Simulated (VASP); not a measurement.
Energy against volume of EuO (rock salt). Calculation: r2SCAN+rVV10, VASP's PBE PAW potentials (set 64) (plane waves; VASP 6.6.1).

The 4f electrons are frozen in the core of the lanthanide potential, so 4f levels, which can set the real gap, and their magnetism are missing.

```json
[
 {"V (Å³/atom)": "13.976", "E (eV/atom)": "-19.89937"},
 {"V (Å³/atom)": "14.422", "E (eV/atom)": "-19.91881"},
 {"V (Å³/atom)": "14.868", "E (eV/atom)": "-19.92537"},
 {"V (Å³/atom)": "15.314", "E (eV/atom)": "-19.92096"},
 {"V (Å³/atom)": "15.761", "E (eV/atom)": "-19.90716"}
]
```

Task: Fit a third-order Birch-Murnaghan equation of state.

Result: 
```json
{
 "volume_per_atom": "14.90 Å³/atom",
 "bulk_modulus": "130 GPa",
 "pressure_derivative_of_the_bulk_modulus": "4.25",
 "lattice_constant_a": "4.921 Å"
}
```

Measured: a 5.127 Å at 10 K (computed value off by -4.0 %), as given by Steeneken et al., (2012), arXiv:1203.6771. The calculation is for a static lattice, while the measured a holds thermal and zero-point effects, which are part of the difference.

The compound is EuO in the rock salt structure. It was relaxed first, which changed the volume by -12 %.
